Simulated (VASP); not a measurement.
# CaPb (P4/mmm) in VASP: single point with r2SCAN

Aim: the single point of CaPb with r2SCAN.

All numbers are computed with VASP 6.6.1; they aren't measurements. Logs are shortened: lines on timing, memory, paths and dates and some standing lists are left out, and cuts for length are marked.

## (1) The cell of the first run

The structure is tetragonal, space group P4/mmm (No. 123). The conventional cell has a = 3.779 Å, b = 3.779 Å, c = 4.458 Å, α = 90.00°, β = 90.00°, γ = 90.00°. Ca (site symmetry 4/mmm) has 8 Pb at 3.48 Å and 6 Ca at 3.78 to 4.46 Å within 4.6 Å. Within 4.6 Å of Pb (site symmetry 4/mmm) lie 8 Ca at 3.48 Å and 6 Pb at 3.78 to 4.46 Å.

## (2) Single point, r2SCAN (biaxial strain in the a-b plane: +6.0 %)

File POSCAR:

```
CaPb
1.0
    3.7787772668      0.0000000000      0.0000000000
    0.0000000000      3.7787772668      0.0000000000
    0.0000000000      0.0000000000      4.4576376570
Ca Pb
1 1
Direct
    0.0000000000      0.0000000000      0.0000000000
    0.5000000000      0.5000000000      0.5000000000
```

File INCAR.step1:

```
ALGO = Normal
EDIFF = 1E-4
ENCUT = 520
GGA = PE
ISMEAR = 0
LASPH = True
LCHARG = False
LREAL = False
LWAVE = True
NBANDS = 19
NELM = 100
PREC = Accurate
SIGMA = 0.1
```

File INCAR.step2:

```
ALGO = Normal
EDIFF = 1E-6
ENCUT = 520
ISIF = 2
ISMEAR = 0
ISTART = 1
LASPH = True
LCHARG = False
LMIXTAU = True
LREAL = False
LWAVE = False
METAGGA = R2SCAN
NBANDS = 19
NELM = 100
PREC = Accurate
SIGMA = 0.1
```

File KPOINTS:

```
k-points
0
Gamma
  12 12 10
```

Potentials or basis: VASP PAW PBE potentials, release 64 (Ca_sv, Pb_d).

The run is started by

```console
cat potpaw_PBE.64/Ca_sv/POTCAR potpaw_PBE.64/Pb_d/POTCAR > POTCAR
cp INCAR.step1 INCAR
mpirun -np 1 vasp_std > vasp.out
cp INCAR.step2 INCAR
mpirun -np 1 vasp_std > vasp.out
```

OUTCAR:

```text
EDIFF = 1E-6
   ENCUT = 520
   ISIF = 2
   ISMEAR = 0
   ISTART = 1
   LASPH = True
   LREAL = False
   METAGGA = R2SCAN
   NELM = 100
   PREC = Accurate

 ion  position               nearest neighbor table
   1  0.000  0.000  0.000-   2 3.48   2 3.48   2 3.48   2 3.48   2 3.48   2 3.48   2 3.48   2 3.48

   2  0.500  0.500  0.500-   1 3.48   1 3.48   1 3.48   1 3.48   1 3.48   1 3.48   1 3.48   1 3.48

  LATTYP: Found a simple tetragonal cell.
 ALAT       =     3.7787772668
 C/A-ratio  =     1.1796508083

  Lattice vectors:

 A1 = (   3.7787772668,   0.0000000000,   0.0000000000)
 A2 = (   0.0000000000,   3.7787772668,   0.0000000000)
 A3 = (   0.0000000000,   0.0000000000,   4.4576376570)

Analysis of symmetry for initial positions (statically):
=====================================================================
 Subroutine PRICEL returns:
 Original cell was already a primitive cell.

 Routine SETGRP: Setting up the symmetry group for a
 simple tetragonal supercell.

 Subroutine GETGRP returns: Found 16 space group operations
 (whereof 16 operations were pure point group operations)
 out of a pool of 16 trial point group operations.

The static configuration has the point symmetry D_4h.

Analysis of symmetry for dynamics (positions and initial velocities):
=====================================================================
 Subroutine PRICEL returns:
 Original cell was already a primitive cell.

 Routine SETGRP: Setting up the symmetry group for a
 simple tetragonal supercell.

 Subroutine GETGRP returns: Found 16 space group operations
 (whereof 16 operations were pure point group operations)
 out of a pool of 16 trial point group operations.

The dynamic configuration has the point symmetry D_4h.

 Subroutine INISYM returns: Found 16 space group operations
 (whereof 16 operations are pure point group operations),
 and found     1 'primitive' translations

----------------------------------------------------------------------------------------

                                     Primitive cell

  volume of cell :      63.6513

  direct lattice vectors                    reciprocal lattice vectors
     3.778777267  0.000000000  0.000000000     0.264635867  0.000000000  0.000000000
     0.000000000  3.778777267  0.000000000     0.000000000  0.264635867  0.000000000
     0.000000000  0.000000000  4.457637657     0.000000000  0.000000000  0.224334070

  length of vectors
     3.778777267  3.778777267  4.457637657     0.264635867  0.264635867  0.224334070

  position of ions in fractional coordinates (direct lattice)
[... 72 lines left out ...]
   ICHARG =      0    charge: 1-file 2-atom 10-const
   ISPIN  =      1    spin polarized calculation?
   LNONCOLLINEAR =      F non collinear calculations
   LSORBIT =      F    spin-orbit coupling
   LASPH  =      T    aspherical Exc in radial PAW
   ENCUT  =  520.0 eV  38.22 Ry    6.18 a.u.   7.03  7.03  8.29*2*pi/ulx,y,z
   NELM   =    100;   NELMIN=  2; NELMDL=  0     # of ELM steps
   EDIFF  = 0.1E-05   stopping-criterion for ELM
   LREAL  =      F    real-space projection
   EDIFFG = 0.1E-04   stopping-criterion for IOM
   NSW    =      0    number of steps for IOM
   IBRION =     -1    ionic relax: 0-MD 1-quasi-New 2-CG
   NFREE  =      0    steps in history (QN), initial steepest desc. (CG)
   ISIF   =      2    stress and relaxation
   ISYM   =      2    0-nonsym 1-usesym 2-fastsym
   POTIM  = 0.5000    time-step for ionic-motion
   TEBEG  =    0.0;   TEEND  =   0.0 temperature during run
   PSTRESS=    0.0 pullay stress
   NELECT =      24.0000    total number of electrons
   NUPDOWN=      -1.0000    fix difference up-down
   EMIN   =  10.00;   EMAX   =-10.00  energy-range for DOS
   EFERMI =   0.00;   METHOD = LEGACY
   ISMEAR =     0;   SIGMA  =   0.10  broadening in eV -4-tet -1-fermi 0-gaus
   EFERMI_NEDOS =   21; number of points for ismear=-14 and -15
   IALGO  =     38    algorithm
   IMIX   =      4    mixing-type and parameters
     AMIX     =   0.40;   BMIX     =  1.00
     AMIX_MAG =   1.60;   BMIX_MAG =  1.00
  volume/ion in A,a.u.               =      31.83       214.77
  Fermi-wavevector in a.u.,A,eV,Ry     =   1.182704  2.234987 19.031682  1.398789
  Thomas-Fermi vector in A             =   2.318953
   LORBIT       =      0    0 simple, 1 ext, 2 COOP (PROOUT), +10 PAW based schemes
   METAGGA = R2SCAN    functional components
   LHFCALC =     F    Hartree Fock is set to
   AEXX    =    0.0000 exact exchange contribution
   IVDW    =     0    specifies the selected vdW correction
   LEPSILON=     F    determine dielectric tensor
   LRPA    =     F    only Hartree local field effects (RPA)
 non-spin polarized calculation
 Gauss-broadening in eV      SIGMA  =   0.10
  energy-cutoff  :      520.00
  volume of cell :       63.65
 maximum number of plane-waves:      1742
   NGX = 15   NGY = 15   NGZ = 17

 number of electron      24.0000006 magnetization

 Free energy of the ion-electron system (eV)
  ---------------------------------------------------
  ext. energy  EPLUGINS =         0.00000000
  ---------------------------------------------------
  free energy    TOTEN  =       -64.55114303 eV

  energy without entropy =      -64.54320524  energy(sigma->0) =      -64.54717413

 E-fermi :   4.8450     XC(G=0):  -9.9046

 val. band max:        4.8445400377   @ k =   0.4167   0.0833   0.0000
 cond. band min:       4.8538452674   @ k =   0.3333   0.0833   0.0000
 fundamental gap:      0.0093052297
 Fermi energy:         4.8450424595

 k-point     1 :       0.0000    0.0000    0.0000
  band No.  band energies     occupation
      1     -38.6874      2.00000
      2     -18.7923      2.00000
      3     -18.7719      2.00000
      4     -18.7719      2.00000
      5     -12.3576      2.00000
      6     -12.2363      2.00000
[... 505 lines left out ...]
      6     -12.2482      2.00000
[... 11 lines left out ...]
     18       9.3936      0.00000
     19      10.4996      0.00000

 [... further k-points ...]
[... 5 lines left out ...]
  --------------------------------------------------------------------------------------
  -------------------------------------------------------------------------------------
  Total       -1.0228062     -1.0228062     -0.4464447      0.0000000      0.0000000     -0.0000000
  in kB      -25.7452195    -25.7452195    -11.2375320      0.0000000      0.0000000     -0.0000000
  external PRESSURE =     -20.9093237 kB  Pullay stress =       0.0000000 kB

 VOLUME and BASIS-vectors are now :
 -----------------------------------------------------------------------------
  energy-cutoff  :      520.00
  volume of cell :       63.65
      direct lattice vectors                 reciprocal lattice vectors
     3.778777267  0.000000000  0.000000000     0.264635867  0.000000000  0.000000000
     0.000000000  3.778777267  0.000000000     0.000000000  0.264635867  0.000000000
     0.000000000  0.000000000  4.457637657     0.000000000  0.000000000  0.224334070

 POSITION                                       TOTAL-FORCE (eV/Angst)
 -----------------------------------------------------------------------------------
      0.00000      0.00000      0.00000         0.000000      0.000000      0.000000
      1.88939      1.88939      2.22882         0.000000      0.000000      0.000000
 -----------------------------------------------------------------------------------
    total drift:                                0.000000      0.000000      0.000000

  FREE ENERGIE OF THE ION-ELECTRON SYSTEM (eV)
  ---------------------------------------------------
  free  energy   TOTEN  =       -64.5511430250 eV

  energy  without entropy=      -64.5432052422  energy(sigma->0) =      -64.54717413
```

OSZICAR.step1:

```text
N       E                     dE             d eps       ncg     rms          rms(c)
DAV:   1     0.227489746036E+03    0.22749E+03   -0.12111E+04  6401   0.135E+03
DAV:   2     0.523253656325E+01   -0.22226E+03   -0.21751E+03  6471   0.360E+02
DAV:   3    -0.604159334545E+01   -0.11274E+02   -0.11158E+02  8581   0.944E+01
DAV:   4    -0.653101061479E+01   -0.48942E+00   -0.48667E+00 10740   0.170E+01
DAV:   5    -0.654358159819E+01   -0.12571E-01   -0.12557E-01  8405   0.199E+00    0.318E+00
DAV:   6    -0.651417023620E+01    0.29411E-01   -0.59638E-02  8848   0.305E+00    0.191E+00
DAV:   7    -0.650688309370E+01    0.72871E-02   -0.37450E-02  7657   0.249E+00    0.236E-01
DAV:   8    -0.650621358358E+01    0.66951E-03   -0.54366E-03  8967   0.713E-01    0.598E-02
DAV:   9    -0.650634807790E+01   -0.13449E-03   -0.39304E-04  7114   0.159E-01    0.282E-02
DAV:  10    -0.650635344255E+01   -0.53646E-05   -0.37123E-05  4359   0.581E-02
   1 F= -.65063534E+01 E0= -.65024933E+01  d E =-.772026E-02
```

It took 8.3 min on 1 thread of Intel Xeon Platinum 8259CL at 2.50GHz (Skylake/Cascade Lake), shared host; peak memory 0.33 GiB.

What came out:

```yaml
Free_energy: -64.5511 eV
Pressure: -2.1 GPa
Band_gap_on_the_k_mesh: zero (band 12 reaches 6.55 eV, above the bottom of band 13 at 3.06 eV)
```

Caveat: the cell differs from its parent crystal (biaxial strain in the a-b plane: +6.0 %); the PAW data sets were made with another functional, which shifts forces and pressure a little; spin-orbit coupling is left out, which moves the levels of the heavy elements.
